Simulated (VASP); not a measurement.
CuAu (L1_0): the lattice constant c from VASP (plane waves, PAW) at several levels of theory. Static lattice. The measured value holds thermal and zero-point effects that the static calculation lacks.

```json
[
 {"level": "LDA", "lattice constant c (Å)": "3.631", "error against measurement": "-1.0 %"},
 {"level": "PBE", "lattice constant c (Å)": "3.747", "error against measurement": "+2.1 %"},
 {"level": "PBEsol", "lattice constant c (Å)": "3.677", "error against measurement": "+0.2 %"},
 {"level": "SCAN", "lattice constant c (Å)": "3.689", "error against measurement": "+0.5 %"}
]
```

Measured: 3.670 Å (as given by Mehl et al., (2016), arXiv:1607.02532).

The cell of the LDA run:

```
AuCu
1.0
    2.76136     0.00000     0.00000
    0.00000     2.76136     0.00000
    0.00000     0.00000     3.63146
Cu Au
1 1
Cartesian
  0.00000   0.00000   0.00000
  1.38068   1.38068   1.81573
```

Only levels that ran to the end are used. Left out are those held back, those with too coarse a band path, GW runs whose mesh misses a band edge, hybrids' fits of cells that aren't cubic and levels without matching references; a question may draw on a part of the rest.

The compound is CuAu in the L1_0 structure.
